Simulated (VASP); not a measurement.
# EuCuAs (P6_3/mmc) in VASP: single point with PBEsol

Aim: the single point of EuCuAs with PBEsol.

Everything below comes from runs of VASP 6.6.1. Logs are shortened: lines on timing, memory, paths and dates and some standing lists are left out, and cuts for length are marked.

**1. The cell of the first run**

Symmetry: P6_3/mmc, No. 194, hexagonal system. The conventional cell has a = 4.227 Å, b = 4.227 Å, c = 8.389 Å, α = 90.00°, β = 90.00°, γ = 120.00°. Eu (site symmetry -3m) has 6 As at 3.22 Å and 6 Cu at 3.22 Å and 8 Eu at 4.19 to 4.23 Å within 4.3 Å. Within 3.3 Å of As (site symmetry -6m2) lie 3 Cu at 2.44 Å and 6 Eu at 3.22 Å. Cu (site symmetry -6m2) has 3 As at 2.44 Å and 6 Eu at 3.22 Å within 3.3 Å.

**2. Single point, PBEsol, collinear spin, ferromagnetic start**

Input file INCAR:

```
  PREC = Accurate
  ENCUT = 520
  EDIFF = 1E-6
  ISMEAR = -1
  SIGMA = 0.05
  LREAL = False
  LASPH = True
  NELM = 150
  ALGO = Normal
  ISIF = 2
  LWAVE = False
  LCHARG = False
  ISPIN = 2
  MAGMOM = 7 7 0 0 0.6 0.6
  LORBIT = 11
  LMAXMIX = 6
  GGA = PS
  NBANDS = 46
```

Input file KPOINTS:

```
Automatic mesh
0
Gamma
  7 7 4
```

Input file POSCAR:

```
EuCuAs
1.0
    4.2265999928      0.0000000000      0.0000000000
   -2.1132999964      3.6603429653      0.0000000000
    0.0000000000      0.0000000000      8.3891899873
Eu As Cu
2 2 2
Direct
    0.0000000000      0.0000000000      0.0000000000
    0.0000000000      0.0000000000      0.5000000000
    0.6666666667      0.3333333333      0.7500000000
    0.3333333333      0.6666666667      0.2500000000
    0.3333333333      0.6666666667      0.7500000000
    0.6666666667      0.3333333333      0.2500000000
```

Potentials or basis: VASP PAW PBE potentials, release 64 (Eu, As, Cu).

Started as:

```sh
$ cat potpaw_PBE.64/Eu/POTCAR potpaw_PBE.64/As/POTCAR potpaw_PBE.64/Cu/POTCAR > POTCAR
$ mpirun -np 1 vasp_std > vasp.out
```

OUTCAR:

```text
PREC = Accurate
   ENCUT = 520
   EDIFF = 1E-6
   ISMEAR = -1
   LREAL = False
   LASPH = True
   NELM = 150
   ISIF = 2
   ISPIN = 2
   LORBIT = 11
   GGA = PS

 ion  position               nearest neighbor table
   1  0.000  0.000  0.000-   3 3.22   4 3.22   4 3.22   3 3.22   3 3.22   4 3.22
   2  0.000  0.000  0.500-   3 3.22   4 3.22   4 3.22   3 3.22   3 3.22   4 3.22
   3  0.667  0.333  0.750-   5 2.44   5 2.44   5 2.44   1 3.22   2 3.22   1 3.22   2 3.22   1 3.22
                             2 3.22
   4  0.333  0.667  0.250-   6 2.44   6 2.44   6 2.44   1 3.22   2 3.22   2 3.22   1 3.22   2 3.22
                             1 3.22
   5  0.333  0.667  0.750-   3 2.44   3 2.44   3 2.44
   6  0.667  0.333  0.250-   4 2.44   4 2.44   4 2.44

  LATTYP: Found a hexagonal cell.
 ALAT       =     4.2265999928
 C/A-ratio  =     1.9848554397

  Lattice vectors:

 A1 = (   4.2265999928,   0.0000000000,   0.0000000000)
 A2 = (  -2.1132999964,   3.6603429653,   0.0000000000)
 A3 = (   0.0000000000,   0.0000000000,   8.3891899873)

Analysis of symmetry for initial positions (statically):
=====================================================================
 Subroutine PRICEL returns:
 Original cell was already a primitive cell.

 Routine SETGRP: Setting up the symmetry group for a
 hexagonal supercell.

 Subroutine GETGRP returns: Found 24 space group operations
 (whereof 12 operations were pure point group operations)
 out of a pool of 24 trial point group operations.

The static configuration has the point symmetry D_3d.
 The point group associated with its full space group is D_6h.

Analysis of symmetry for dynamics (positions and initial velocities):
=====================================================================
 Subroutine PRICEL returns:
 Original cell was already a primitive cell.

 Routine SETGRP: Setting up the symmetry group for a
 hexagonal supercell.

 Subroutine GETGRP returns: Found 24 space group operations
 (whereof 12 operations were pure point group operations)
 out of a pool of 24 trial point group operations.

The dynamic configuration has the point symmetry D_3d.
 The point group associated with its full space group is D_6h.

Analysis of structural, dynamic, and magnetic symmetry:
=====================================================================
 Subroutine PRICEL returns:
 Original cell was already a primitive cell.

 Routine SETGRP: Setting up the symmetry group for a
 hexagonal supercell.

 Subroutine GETGRP returns: Found 24 space group operations
 (whereof 12 operations were pure point group operations)
 out of a pool of 24 trial point group operations.

The overall configuration has the point symmetry D_3d.
 The point group associated with its full space group is D_6h.

 Subroutine INISYM returns: Found 24 space group operations
 (whereof 12 operations are pure point group operations),
 and found     1 'primitive' translations

----------------------------------------------------------------------------------------

                                     Primitive cell

  volume of cell :     129.7875

  direct lattice vectors                    reciprocal lattice vectors
     4.226599993  0.000000000  0.000000000     0.236596792  0.136599222  0.000000000
    -2.113299996  3.660342965  0.000000000     0.000000000  0.273198443  0.000000000
     0.000000000  0.000000000  8.389189987     0.000000000  0.000000000  0.119201020

  length of vectors
     4.226599993  4.226599993  8.389189987     0.273198443  0.273198443  0.119201020

[... 39 lines left out ...]
 ===========================================

 Found     24 irreducible k-points:

 Following reciprocal coordinates:
            Coordinates               Weight
  0.000000  0.000000  0.000000      1.000000
  0.142857 -0.000000  0.000000      6.000000
  0.285714  0.000000  0.000000      6.000000
  0.428571  0.000000  0.000000      6.000000
  0.142857  0.142857  0.000000      6.000000
  0.285714  0.142857  0.000000     12.000000
[... 16 lines left out ...]
  0.428571  0.142857  0.500000      6.000000
  0.285714  0.285714  0.500000      6.000000
   k-points           NKPTS =     24   k-points in BZ     NKDIM =     24   number of bands    NBANDS=     46
   number of dos      NEDOS =    301   number of ions     NIONS =      6
   total plane-waves  NPLWV =  65536
   dimension x,y,z NGX =    32 NGY =   32 NGZ =   64
   dimension x,y,z NGXF=    64 NGYF=   64 NGZF=  128
   ions per type =               2   2   2
   NGX,Y,Z   is equivalent  to a cutoff of  12.59, 12.59, 12.68 a.u.
   NGXF,Y,Z  is equivalent  to a cutoff of  25.17, 25.17, 25.37 a.u.
 SYSTEM =  unknown system
   PREC   = accura    normal or accurate (medium, high low for compatibility)
   ISTART =      0    job   : 0-new  1-cont  2-samecut
   ICHARG =      2    charge: 1-file 2-atom 10-const
   ISPIN  =      2    spin polarized calculation?
   LNONCOLLINEAR =      F non collinear calculations
   LSORBIT =      F    spin-orbit coupling
   LASPH  =      T    aspherical Exc in radial PAW
   ENCUT  =  520.0 eV  38.22 Ry    6.18 a.u.   7.86  7.86 15.60*2*pi/ulx,y,z
   NELM   =    150;   NELMIN=  2; NELMDL= -5     # of ELM steps
   EDIFF  = 0.1E-05   stopping-criterion for ELM
   LREAL  =      F    real-space projection
   EDIFFG = 0.1E-04   stopping-criterion for IOM
   NSW    =      0    number of steps for IOM
   IBRION =     -1    ionic relax: 0-MD 1-quasi-New 2-CG
   NFREE  =      0    steps in history (QN), initial steepest desc. (CG)
   ISIF   =      2    stress and relaxation
   ISYM   =      2    0-nonsym 1-usesym 2-fastsym
   POTIM  = 0.5000    time-step for ionic-motion
   TEBEG  =    0.0;   TEEND  =   0.0 temperature during run
   PSTRESS=    0.0 pullay stress
   NELECT =      66.0000    total number of electrons
   NUPDOWN=      -1.0000    fix difference up-down
   EMIN   =  10.00;   EMAX   =-10.00  energy-range for DOS
   EFERMI =   0.00;   METHOD = LEGACY
   ISMEAR =    -1;   SIGMA  =   0.05  broadening in eV -4-tet -1-fermi 0-gaus
   EFERMI_NEDOS =   21; number of points for ismear=-14 and -15
   IALGO  =     38    algorithm
   IMIX   =      4    mixing-type and parameters
     AMIX     =   0.40;   BMIX     =  1.00
     AMIX_MAG =   1.60;   BMIX_MAG =  1.00
  volume/ion in A,a.u.               =      21.63       145.97
  Fermi-wavevector in a.u.,A,eV,Ry     =   1.306708  2.469320 23.231748  1.707485
  Thomas-Fermi vector in A             =   2.437492
   LORBIT       =     11    0 simple, 1 ext, 2 COOP (PROOUT), +10 PAW based schemes
   GGA     = PS    functional components
   LHFCALC =     F    Hartree Fock is set to
   AEXX    =    0.0000 exact exchange contribution
   IVDW    =     0    specifies the selected vdW correction
   LEPSILON=     F    determine dielectric tensor
   LRPA    =     F    only Hartree local field effects (RPA)
 spin polarized calculation
  energy-cutoff  :      520.00
  volume of cell :      129.79
 maximum number of plane-waves:      3518
 NGX is ok and might be reduce to    32
   NGX = 15   NGY = 15   NGZ = 31

 number of electron      66.0000019 magnetization      14.0327987

 Free energy of the ion-electron system (eV)
  ---------------------------------------------------
  ext. energy  EPLUGINS =         0.00000000
  ---------------------------------------------------
  free energy    TOTEN  =       -47.42665756 eV

  energy without entropy =      -47.38004934  energy(sigma->0) =      -47.40335345

 E-fermi :   4.5662     XC(G=0): -10.6432

 val. band max:        4.5649320479   @ k =   0.4286   0.0000   0.5000
 cond. band min:       4.5783719547   @ k =   0.1429  -0.0000   0.2500
 fundamental gap:      0.0134399068
 Fermi energy:         4.5662485954

 spin component 1

 k-point     1 :       0.0000    0.0000    0.0000
  band No.  band energies     occupation
      1     -36.7454      1.00000
      2     -36.7406      1.00000
      3     -15.6733      1.00000
      4     -15.4827      1.00000
      5     -15.4397      1.00000
      6     -15.4397      1.00000
[... 1141 lines left out ...]
     44       7.4927      0.00000
     45       8.1608      0.00000
 Fermi energy:         4.5662485954

 spin component 2

 k-point     1 :       0.0000    0.0000    0.0000
  band No.  band energies     occupation
      1     -33.7028      1.00000
      2     -33.6961      1.00000
      3     -13.5447      1.00000
      4     -13.2548      1.00000
      5     -13.1930      1.00000
      6     -13.1930      1.00000
[... 1141 lines left out ...]
     44       9.1833      0.00000
     45       9.3943      0.00000
 [bands above 45 left out]

------------------------ aborting loop because EDIFF is reached ----------------------------------------

  FORCE on cell =-STRESS in cart. coord.  units (eV):
  Direction    XX          YY          ZZ          XY          YZ          ZX
  --------------------------------------------------------------------------------------
  -------------------------------------------------------------------------------------
  Total       -4.1479076     -4.1479076     -3.6174620      0.0000000      0.0000000      0.0000000
  in kB      -51.2043312    -51.2043312    -44.6561835      0.0000000      0.0000000      0.0000000
  external PRESSURE =     -49.0216153 kB  Pullay stress =       0.0000000 kB

 VOLUME and BASIS-vectors are now :
 -----------------------------------------------------------------------------
  energy-cutoff  :      520.00
  volume of cell :      129.79
      direct lattice vectors                 reciprocal lattice vectors
     4.226599993  0.000000000  0.000000000     0.236596792  0.136599222  0.000000000
    -2.113299996  3.660342965  0.000000000     0.000000000  0.273198443  0.000000000
     0.000000000  0.000000000  8.389189987     0.000000000  0.000000000  0.119201020

 POSITION                                       TOTAL-FORCE (eV/Angst)
 -----------------------------------------------------------------------------------
      0.00000      0.00000      0.00000         0.000000      0.000000     -0.000000
      0.00000      0.00000      4.19459         0.000000      0.000000     -0.000000
      2.11330      1.22011      6.29189        -0.000000      0.000000      0.000000
     -0.00000      2.44023      2.09730         0.000000     -0.000000     -0.000000
     -0.00000      2.44023      6.29189         0.000000      0.000000     -0.000000
      2.11330      1.22011      2.09730        -0.000000      0.000000     -0.000000
 -----------------------------------------------------------------------------------
    total drift:                               -0.000000      0.000000      0.000000

  FREE ENERGIE OF THE ION-ELECTRON SYSTEM (eV)
  ---------------------------------------------------
  free  energy   TOTEN  =       -47.4266575599 eV

  energy  without entropy=      -47.3800493446  energy(sigma->0) =      -47.40335345

 total charge

# of ion       s       p       d       f       tot
--------------------------------------------------
    1        2.030   5.714   0.350   6.588  14.683
    2        2.030   5.714   0.350   6.588  14.683
    3        1.189   1.567   0.037   0.000   2.794
    4        1.189   1.567   0.037   0.000   2.794
    5        0.452   0.362   9.185   0.000   9.999
    6        0.452   0.362   9.185   0.000   9.999
--------------------------------------------------
tot          7.341  15.287  19.146  13.177  54.951

 magnetization (x)

# of ion       s       p       d       f       tot
--------------------------------------------------
    1       -0.008  -0.095   0.109   6.559   6.564
    2       -0.008  -0.095   0.109   6.559   6.564
    3       -0.006  -0.050   0.006   0.000  -0.050
    4       -0.006  -0.050   0.006   0.000  -0.050
    5        0.000   0.024  -0.018   0.000   0.006
    6        0.000   0.024  -0.018   0.000   0.006
--------------------------------------------------
tot         -0.029  -0.241   0.192  13.117  13.040
```

It took 19 min on 1 thread of AMD EPYC 7R43 (Zen 3), shared host; peak memory 0.41 GiB.

What came out:

```yaml
Free_energy: -47.4267 eV
Pressure: -4.9 GPa
Band_gap_on_the_k_mesh: zero (filled and empty bands overlap)
Net_moment: 14.03 μB per cell
Site_moments: Eu +6.56; As -0.05; Cu +0.01 μB
Valence_electrons_inside_the_program's_atomic_spheres: Eu 14.68; As 2.79; Cu 10.00
```

Levels at points of the mesh, in eV from the Fermi level:
Spin up:
```
           k point  band 38  band 39  band 40  band 41  band 42  band 43
(0.00, 0.00, 0.00)     0.05     0.13     0.44     0.70     0.70     1.34
(0.00, 0.00, 0.50)     0.02     0.02     0.02     0.97     0.97     2.10
```
Spin down:
| k point | band 23 | band 24 | band 25 | band 26 | band 27 | band 28 | band 29 | band 30 |
| --- | --- | --- | --- | --- | --- | --- | --- | --- |
| (0.00, 0.00, 0.00) | -0.60 | -0.60 | 0.11 | 0.11 | 0.60 | 0.92 | 1.11 | 1.98 |
| (0.00, 0.00, 0.50) | -0.31 | -0.31 | -0.31 | -0.31 | 1.07 | 1.07 | 2.44 | 2.44 |

Caveat: the cell stands under tension; the PAW data sets were made with another functional, which shifts forces and pressure a little; spin-orbit coupling is left out, which moves the levels of the heavy elements; semilocal functionals describe open f shells poorly, which spoils levels, moments and volumes.
